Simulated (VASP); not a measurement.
# CdPt (P4/mmm) in VASP: single point with PBEsol

Aim: the single point of CdPt with PBEsol.

Everything below comes from runs of VASP 6.6.1. Logs are shortened: lines on timing, memory, paths and dates and some standing lists are left out, and cuts for length are marked.

## (1) The cell of the first run

Symmetry: P4/mmm, No. 123, tetragonal system. The conventional cell has a = 2.985 Å, b = 2.985 Å, c = 3.846 Å, α = 90.00°, β = 90.00°, γ = 90.00°. Cd (site symmetry 4/mmm) has 8 Pt at 2.86 Å and 6 Cd at 2.99 to 3.85 Å within 3.9 Å. Within 3.9 Å of Pt (site symmetry 4/mmm) lie 8 Cd at 2.86 Å and 6 Pt at 2.99 to 3.85 Å.

## (2) Single point, PBEsol

INCAR

```
SYSTEM = CdPt
PREC = Accurate ; ENCUT = 520
EDIFF = 1E-6 ; ISMEAR = 0
SIGMA = 0.15 ; LREAL = .FALSE.
LASPH = .TRUE. ; NELM = 100
ALGO = Fast ; ISIF = 2
LWAVE = .FALSE. ; LCHARG = .TRUE.
GGA = PS ; LELF = .TRUE.
LVHAR = .TRUE. ; NBANDS = 18
```

KPOINTS

```
regular mesh
0
G
  16 16 12
  0 0 0
```

POSCAR

```
CdPt
1.0
    2.9854558338      0.0000000000      0.0000000000
    0.0000000000      2.9854558338      0.0000000000
    0.0000000000      0.0000000000      3.8460527700
Cd Pt
1 1
Direct
    0.0000000000      0.0000000000      0.0000000000
    0.5000000000      0.5000000000      0.5000000000
```

Potentials or basis: VASP PAW PBE potentials, release 64 (Cd, Pt).

Launch:

```console
$ cat potpaw_PBE.64/Cd/POTCAR potpaw_PBE.64/Pt/POTCAR > POTCAR
$ mpirun -np 1 vasp_std > vasp.out
```

OUTCAR:

```text
SYSTEM = CdPt
   PREC = Accurate
   ENCUT = 520
   EDIFF = 1E-6
   ISMEAR = 0
   LREAL = .FALSE.
   LASPH = .TRUE.
   NELM = 100
   ISIF = 2
   GGA = PS

 ion  position               nearest neighbor table
   1  0.000  0.000  0.000-   2 2.86   2 2.86   2 2.86   2 2.86   2 2.86   2 2.86   2 2.86   2 2.86

   2  0.500  0.500  0.500-   1 2.86   1 2.86   1 2.86   1 2.86   1 2.86   1 2.86   1 2.86   1 2.86

  LATTYP: Found a simple tetragonal cell.
 ALAT       =     2.9854558338
 C/A-ratio  =     1.2882631612

  Lattice vectors:

 A1 = (   2.9854558338,   0.0000000000,   0.0000000000)
 A2 = (   0.0000000000,   2.9854558338,   0.0000000000)
 A3 = (   0.0000000000,   0.0000000000,   3.8460527700)

Analysis of symmetry for initial positions (statically):
=====================================================================
 Subroutine PRICEL returns:
 Original cell was already a primitive cell.

 Routine SETGRP: Setting up the symmetry group for a
 simple tetragonal supercell.

 Subroutine GETGRP returns: Found 16 space group operations
 (whereof 16 operations were pure point group operations)
 out of a pool of 16 trial point group operations.

The static configuration has the point symmetry D_4h.

Analysis of symmetry for dynamics (positions and initial velocities):
=====================================================================
 Subroutine PRICEL returns:
 Original cell was already a primitive cell.

 Routine SETGRP: Setting up the symmetry group for a
 simple tetragonal supercell.

 Subroutine GETGRP returns: Found 16 space group operations
 (whereof 16 operations were pure point group operations)
 out of a pool of 16 trial point group operations.

The dynamic configuration has the point symmetry D_4h.

 Subroutine INISYM returns: Found 16 space group operations
 (whereof 16 operations are pure point group operations),
 and found     1 'primitive' translations

----------------------------------------------------------------------------------------

                                     Primitive cell

  volume of cell :      34.2797

  direct lattice vectors                    reciprocal lattice vectors
     2.985455834  0.000000000  0.000000000     0.334957225  0.000000000  0.000000000
     0.000000000  2.985455834  0.000000000     0.000000000  0.334957225  0.000000000
     0.000000000  0.000000000  3.846052770     0.000000000  0.000000000  0.260006833

  length of vectors
     2.985455834  2.985455834  3.846052770     0.334957225  0.334957225  0.260006833

  position of ions in fractional coordinates (direct lattice)
     0.000000000  0.000000000  0.000000000
     0.500000000  0.500000000  0.500000000

  ion indices of the primitive-cell ions
   primitive index   ion index
                 1           1
                 2           2

----------------------------------------------------------------------------------------

 KPOINTS: regular mesh

Automatic generation of k-mesh.
 Grid dimensions read from file:
 generate k-points for:   16   16   12

 Generating k-lattice:

  Cartesian coordinates                     Fractional coordinates (reciprocal lattice)
     0.020934827  0.000000000  0.000000000     0.062500000  0.000000000  0.000000000
     0.000000000  0.020934827  0.000000000     0.000000000  0.062500000  0.000000000
     0.000000000  0.000000000  0.021667236     0.000000000  0.000000000  0.083333333

  Length of vectors
     0.020934827  0.020934827  0.021667236

  Shift w.r.t. Gamma in fractional coordinates (k-lattice)
     0.000000000  0.000000000  0.000000000

 Subroutine IBZKPT returns following result:
 ===========================================

 Found    315 irreducible k-points:

 Following reciprocal coordinates:
            Coordinates               Weight
  0.000000  0.000000  0.000000      1.000000
  0.062500  0.000000  0.000000      4.000000
  0.125000  0.000000  0.000000      4.000000
  0.187500  0.000000  0.000000      4.000000
  0.250000  0.000000  0.000000      4.000000
  0.312500  0.000000  0.000000      4.000000
[... 16 lines left out ...]
  0.437500  0.125000  0.000000      8.000000
  0.500000  0.125000  0.000000      4.000000
 [... further k-points ...]
   k-points           NKPTS =    315   k-points in BZ     NKDIM =    315   number of bands    NBANDS=     18
   number of dos      NEDOS =    301   number of ions     NIONS =      2
   total plane-waves  NPLWV =  17280
   dimension x,y,z NGX =    24 NGY =   24 NGZ =   30
   dimension x,y,z NGXF=    48 NGYF=   48 NGZF=   60
   ions per type =               1   1
   NGX,Y,Z   is equivalent  to a cutoff of  13.36, 13.36, 12.97 a.u.
   NGXF,Y,Z  is equivalent  to a cutoff of  26.73, 26.73, 25.94 a.u.
 SYSTEM =  CdPt
   PREC   = accura    normal or accurate (medium, high low for compatibility)
   ISTART =      0    job   : 0-new  1-cont  2-samecut
   ICHARG =      2    charge: 1-file 2-atom 10-const
   ISPIN  =      1    spin polarized calculation?
   LNONCOLLINEAR =      F non collinear calculations
   LSORBIT =      F    spin-orbit coupling
   LASPH  =      T    aspherical Exc in radial PAW
   ENCUT  =  520.0 eV  38.22 Ry    6.18 a.u.   5.55  5.55  7.15*2*pi/ulx,y,z
   NELM   =    100;   NELMIN=  2; NELMDL= -5     # of ELM steps
   EDIFF  = 0.1E-05   stopping-criterion for ELM
   LREAL  =      F    real-space projection
   EDIFFG = 0.1E-04   stopping-criterion for IOM
   NSW    =      0    number of steps for IOM
   IBRION =     -1    ionic relax: 0-MD 1-quasi-New 2-CG
   NFREE  =      0    steps in history (QN), initial steepest desc. (CG)
   ISIF   =      2    stress and relaxation
   ISYM   =      2    0-nonsym 1-usesym 2-fastsym
   POTIM  = 0.5000    time-step for ionic-motion
   TEBEG  =    0.0;   TEEND  =   0.0 temperature during run
   PSTRESS=    0.0 pullay stress
   NELECT =      22.0000    total number of electrons
   NUPDOWN=      -1.0000    fix difference up-down
   EMIN   =  10.00;   EMAX   =-10.00  energy-range for DOS
   EFERMI =   0.00;   METHOD = LEGACY
   ISMEAR =     0;   SIGMA  =   0.15  broadening in eV -4-tet -1-fermi 0-gaus
   EFERMI_NEDOS =   21; number of points for ismear=-14 and -15
   IALGO  =     68    algorithm
   IMIX   =      4    mixing-type and parameters
     AMIX     =   0.40;   BMIX     =  1.00
     AMIX_MAG =   1.60;   BMIX_MAG =  1.00
  volume/ion in A,a.u.               =      17.14       115.67
  Fermi-wavevector in a.u.,A,eV,Ry     =   1.412115  2.668511 27.130971  1.994070
  Thomas-Fermi vector in A             =   2.533897
   LORBIT       =      0    0 simple, 1 ext, 2 COOP (PROOUT), +10 PAW based schemes
   GGA     = PS    functional components
   LHFCALC =     F    Hartree Fock is set to
   AEXX    =    0.0000 exact exchange contribution
   IVDW    =     0    specifies the selected vdW correction
   LEPSILON=     F    determine dielectric tensor
   LRPA    =     F    only Hartree local field effects (RPA)
 non-spin polarized calculation
 RMM-DIIS sequential band-by-band and
 Gauss-broadening in eV      SIGMA  =   0.15
  energy-cutoff  :      520.00
  volume of cell :       34.28
 maximum number of plane-waves:       942
 NGX is ok and might be reduce to    24
   NGX = 11   NGY = 11   NGZ = 15

 number of electron      22.0000004 magnetization

 Free energy of the ion-electron system (eV)
  ---------------------------------------------------
  ext. energy  EPLUGINS =         0.00000000
  ---------------------------------------------------
  free energy    TOTEN  =        -8.77879030 eV

  energy without entropy =       -8.77331788  energy(sigma->0) =       -8.77605409

 E-fermi :   6.2461     XC(G=0): -12.6620

 val. band max:        6.2443706327   @ k =   0.5000   0.4375   0.0000
 cond. band min:       6.2559117889   @ k =   0.2500   0.0000   0.3333
 fundamental gap:      0.0115411562
 Fermi energy:         6.2461491307

 k-point     1 :       0.0000    0.0000    0.0000
  band No.  band energies     occupation
      1      -3.1726      2.00000
      2      -3.0342      2.00000
      3      -2.7779      2.00000
      4      -1.9114      2.00000
      5      -1.9114      2.00000
      6      -1.6014      2.00000
[... 10 lines left out ...]
     17      21.5952      0.00000
     18      22.0410      0.00000

 k-point     2 :       0.0625    0.0000    0.0000
  band No.  band energies     occupation
      1      -3.0959      2.00000
      2      -3.0038      2.00000
      3      -2.7521      2.00000
      4      -1.9308      2.00000
      5      -1.9041      2.00000
      6      -1.6177      2.00000
[... 10 lines left out ...]
     17      21.6770      0.00000
     18      22.4260      0.00000

 k-point     3 :       0.1250    0.0000    0.0000
  band No.  band energies     occupation
      1      -2.9770      2.00000
      2      -2.8133      2.00000
      3      -2.6724      2.00000
      4      -1.9856      2.00000
      5      -1.8832      2.00000
      6      -1.6636      2.00000
[... 10 lines left out ...]
     17      21.8160      0.00000
     18      23.6991      0.00000

 k-point     4 :       0.1875    0.0000    0.0000
  band No.  band energies     occupation
      1      -2.8966      2.00000
      2      -2.5493      2.00000
      3      -2.4000      2.00000
      4      -2.0662      2.00000
      5      -1.8516      2.00000
      6      -1.7314      2.00000
[... 10 lines left out ...]
     17      21.8024      0.00000
     18      23.1703      0.00000

 k-point     5 :       0.2500    0.0000    0.0000
  band No.  band energies     occupation
      1      -2.8174      2.00000
      2      -2.3847      2.00000
      3      -2.1593      2.00000
      4      -1.8451      2.00000
      5      -1.8139      2.00000
      6      -1.8102      2.00000
[... 10 lines left out ...]
     17      21.2464      0.00000
     18      22.7323      0.00000

 k-point     6 :       0.3125    0.0000    0.0000
  band No.  band energies     occupation
      1      -2.7439      2.00000
      2      -2.2504      2.00000
      3      -2.2149      2.00000
      4      -1.8876      2.00000
      5      -1.7756      2.00000
      6      -1.1719      2.00000
[... 10 lines left out ...]
     17      20.1993      0.00000
     18      22.2808      0.00000

 k-point     7 :       0.3750    0.0000    0.0000
  band No.  band energies     occupation
      1      -2.6834      2.00000
      2      -2.3261      2.00000
      3      -2.0679      2.00000
      4      -1.9522      2.00000
      5      -1.7426      2.00000
      6      -0.4351      2.00000
[... 10 lines left out ...]
     17      19.3037      0.00000
     18      21.7566      0.00000

 k-point     8 :       0.4375    0.0000    0.0000
  band No.  band energies     occupation
      1      -2.6434      2.00000
      2      -2.3760      2.00000
      3      -1.9948      2.00000
      4      -1.9685      2.00000
      5      -1.7204      2.00000
      6       0.2414      2.00000
[... 10 lines left out ...]
     17      20.6076      0.00000
     18      21.3290      0.00000
[... 229 lines left out ...]
     17      22.2153      0.00000
     18      23.7123      0.00000

 k-point    20 :       0.2500    0.1250    0.0000
  band No.  band energies     occupation
      1      -2.6422      2.00000
      2      -2.3534      2.00000
      3      -2.1871      2.00000
      4      -2.1243      2.00000
      5      -1.9120      2.00000
      6      -1.3361      2.00000
[... 10 lines left out ...]
     17      21.4514      0.00000
     18      23.3137      0.00000

 k-point    21 :       0.3125    0.1250    0.0000
  band No.  band energies     occupation
      1      -2.5729      2.00000
      2      -2.2824      2.00000
      3      -2.1938      2.00000
      4      -2.1398      2.00000
      5      -1.9021      2.00000
      6      -0.7313      2.00000
[... 10 lines left out ...]
     17      20.2382      0.00000
     18      22.1425      0.00000

 k-point    22 :       0.3750    0.1250    0.0000
  band No.  band energies     occupation
      1      -2.5149      2.00000
      2      -2.3621      2.00000
      3      -2.1920      2.00000
      4      -2.0564      2.00000
      5      -1.8939      2.00000
      6      -0.0039      2.00000
[... 10 lines left out ...]
     17      18.9333      0.00000
     18      20.9802      0.00000

 k-point    23 :       0.4375    0.1250    0.0000
  band No.  band energies     occupation
      1      -2.4737      2.00000
      2      -2.4147      2.00000
      3      -2.2350      2.00000
      4      -1.9655      2.00000
      5      -1.8889      2.00000
      6       0.7058      2.00000
[... 10 lines left out ...]
     17      18.2880      0.00000
     18      20.0429      0.00000

 k-point    24 :       0.5000    0.1250    0.0000
  band No.  band energies     occupation
      1      -2.4581      2.00000
      2      -2.4330      2.00000
      3      -2.2520      2.00000
      4      -1.9336      2.00000
      5      -1.8872      2.00000
      6       1.0714      2.00000
[... 10 lines left out ...]
     17      18.5513      0.00000
     18      19.5481      0.00000

 [... further k-points ...]
[... 5 lines left out ...]
  --------------------------------------------------------------------------------------
  -------------------------------------------------------------------------------------
  Total       -0.8663805     -0.8663805     -0.7108744      0.0000000     -0.0000000      0.0000000
  in kB      -40.4932581    -40.4932581    -33.2251476      0.0000000     -0.0000000      0.0000000
  external PRESSURE =     -38.0705546 kB  Pullay stress =       0.0000000 kB

 VOLUME and BASIS-vectors are now :
 -----------------------------------------------------------------------------
  energy-cutoff  :      520.00
  volume of cell :       34.28
      direct lattice vectors                 reciprocal lattice vectors
     2.985455834  0.000000000  0.000000000     0.334957225  0.000000000  0.000000000
     0.000000000  2.985455834  0.000000000     0.000000000  0.334957225  0.000000000
     0.000000000  0.000000000  3.846052770     0.000000000  0.000000000  0.260006833

 POSITION                                       TOTAL-FORCE (eV/Angst)
 -----------------------------------------------------------------------------------
      0.00000      0.00000      0.00000         0.000000      0.000000      0.000000
      1.49273      1.49273      1.92303         0.000000      0.000000      0.000000
 -----------------------------------------------------------------------------------
    total drift:                                0.000000      0.000000     -0.000000

  FREE ENERGIE OF THE ION-ELECTRON SYSTEM (eV)
  ---------------------------------------------------
  free  energy   TOTEN  =        -8.7787903027 eV

  energy  without entropy=       -8.7733178823  energy(sigma->0) =       -8.77605409
```

Wall time 2.9 min (1 thread of Intel Xeon 8259CL, shared host); peak memory 0.31 GiB.

Results:

```
Free energy            : -8.7788 eV
Pressure               : -3.8 GPa
Band gap on the k mesh : zero (bands 11 and 12 overlap by 5.42 eV)
```

Caveat: the cell stands under tension; the PAW data sets were made with another functional, which shifts forces and pressure a little; spin-orbit coupling is left out, which moves the levels of the heavy elements.
